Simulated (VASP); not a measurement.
NbZn3, 4 atoms in the cell. The structure is cubic, space group Pm-3m (No. 221). Conventional cell: a = 3.934 Å, b = 3.934 Å, c = 3.934 Å, α = 90.00°, β = 90.00°, γ = 90.00°. Around Nb (site symmetry m-3m) lie 12 Zn at 2.78 Å. Zn (site symmetry 4/mmm) is surrounded by 4 Nb at 2.78 Å and 8 Zn at 2.78 Å. 

- Program: VASP 6.6.1
- Task: single point
- Functional: PBE
- Potentials or basis: VASP PAW PBE potentials, release 64 (Nb_sv, Zn)
- Cutoff: 520 eV
- k mesh: 10 × 10 × 10
- Occupations: fermi-dirac, width 0.05 eV
- Spin: no spin polarisation
- Dipole correction: no
- Further INCAR settings: ALGO = Fast; EDIFF = 1e-06; NBANDS = 32

Potentials or basis: VASP PAW PBE potentials, release 64 (Nb_sv, Zn).

Run with:

```sh
$ cat potpaw_PBE.64/Nb_sv/POTCAR potpaw_PBE.64/Zn/POTCAR > POTCAR
$ mpirun -np 1 vasp_std > vasp.out
```

Hardware: 1 thread of Intel(R) Xeon(R) Platinum 8259CL CPU @ 2.50GHz (Skylake/Cascade Lake), on a shared host.

Task: How long does it take, and how much memory?

Result: Wall time 2.1 min on 1 thread of Intel(R) Xeon(R) Platinum 8259CL CPU @ 2.50GHz (Skylake/Cascade Lake), with other jobs on the host, peak memory 0.23 GiB. Counts: scf iterations 19, k points 56.
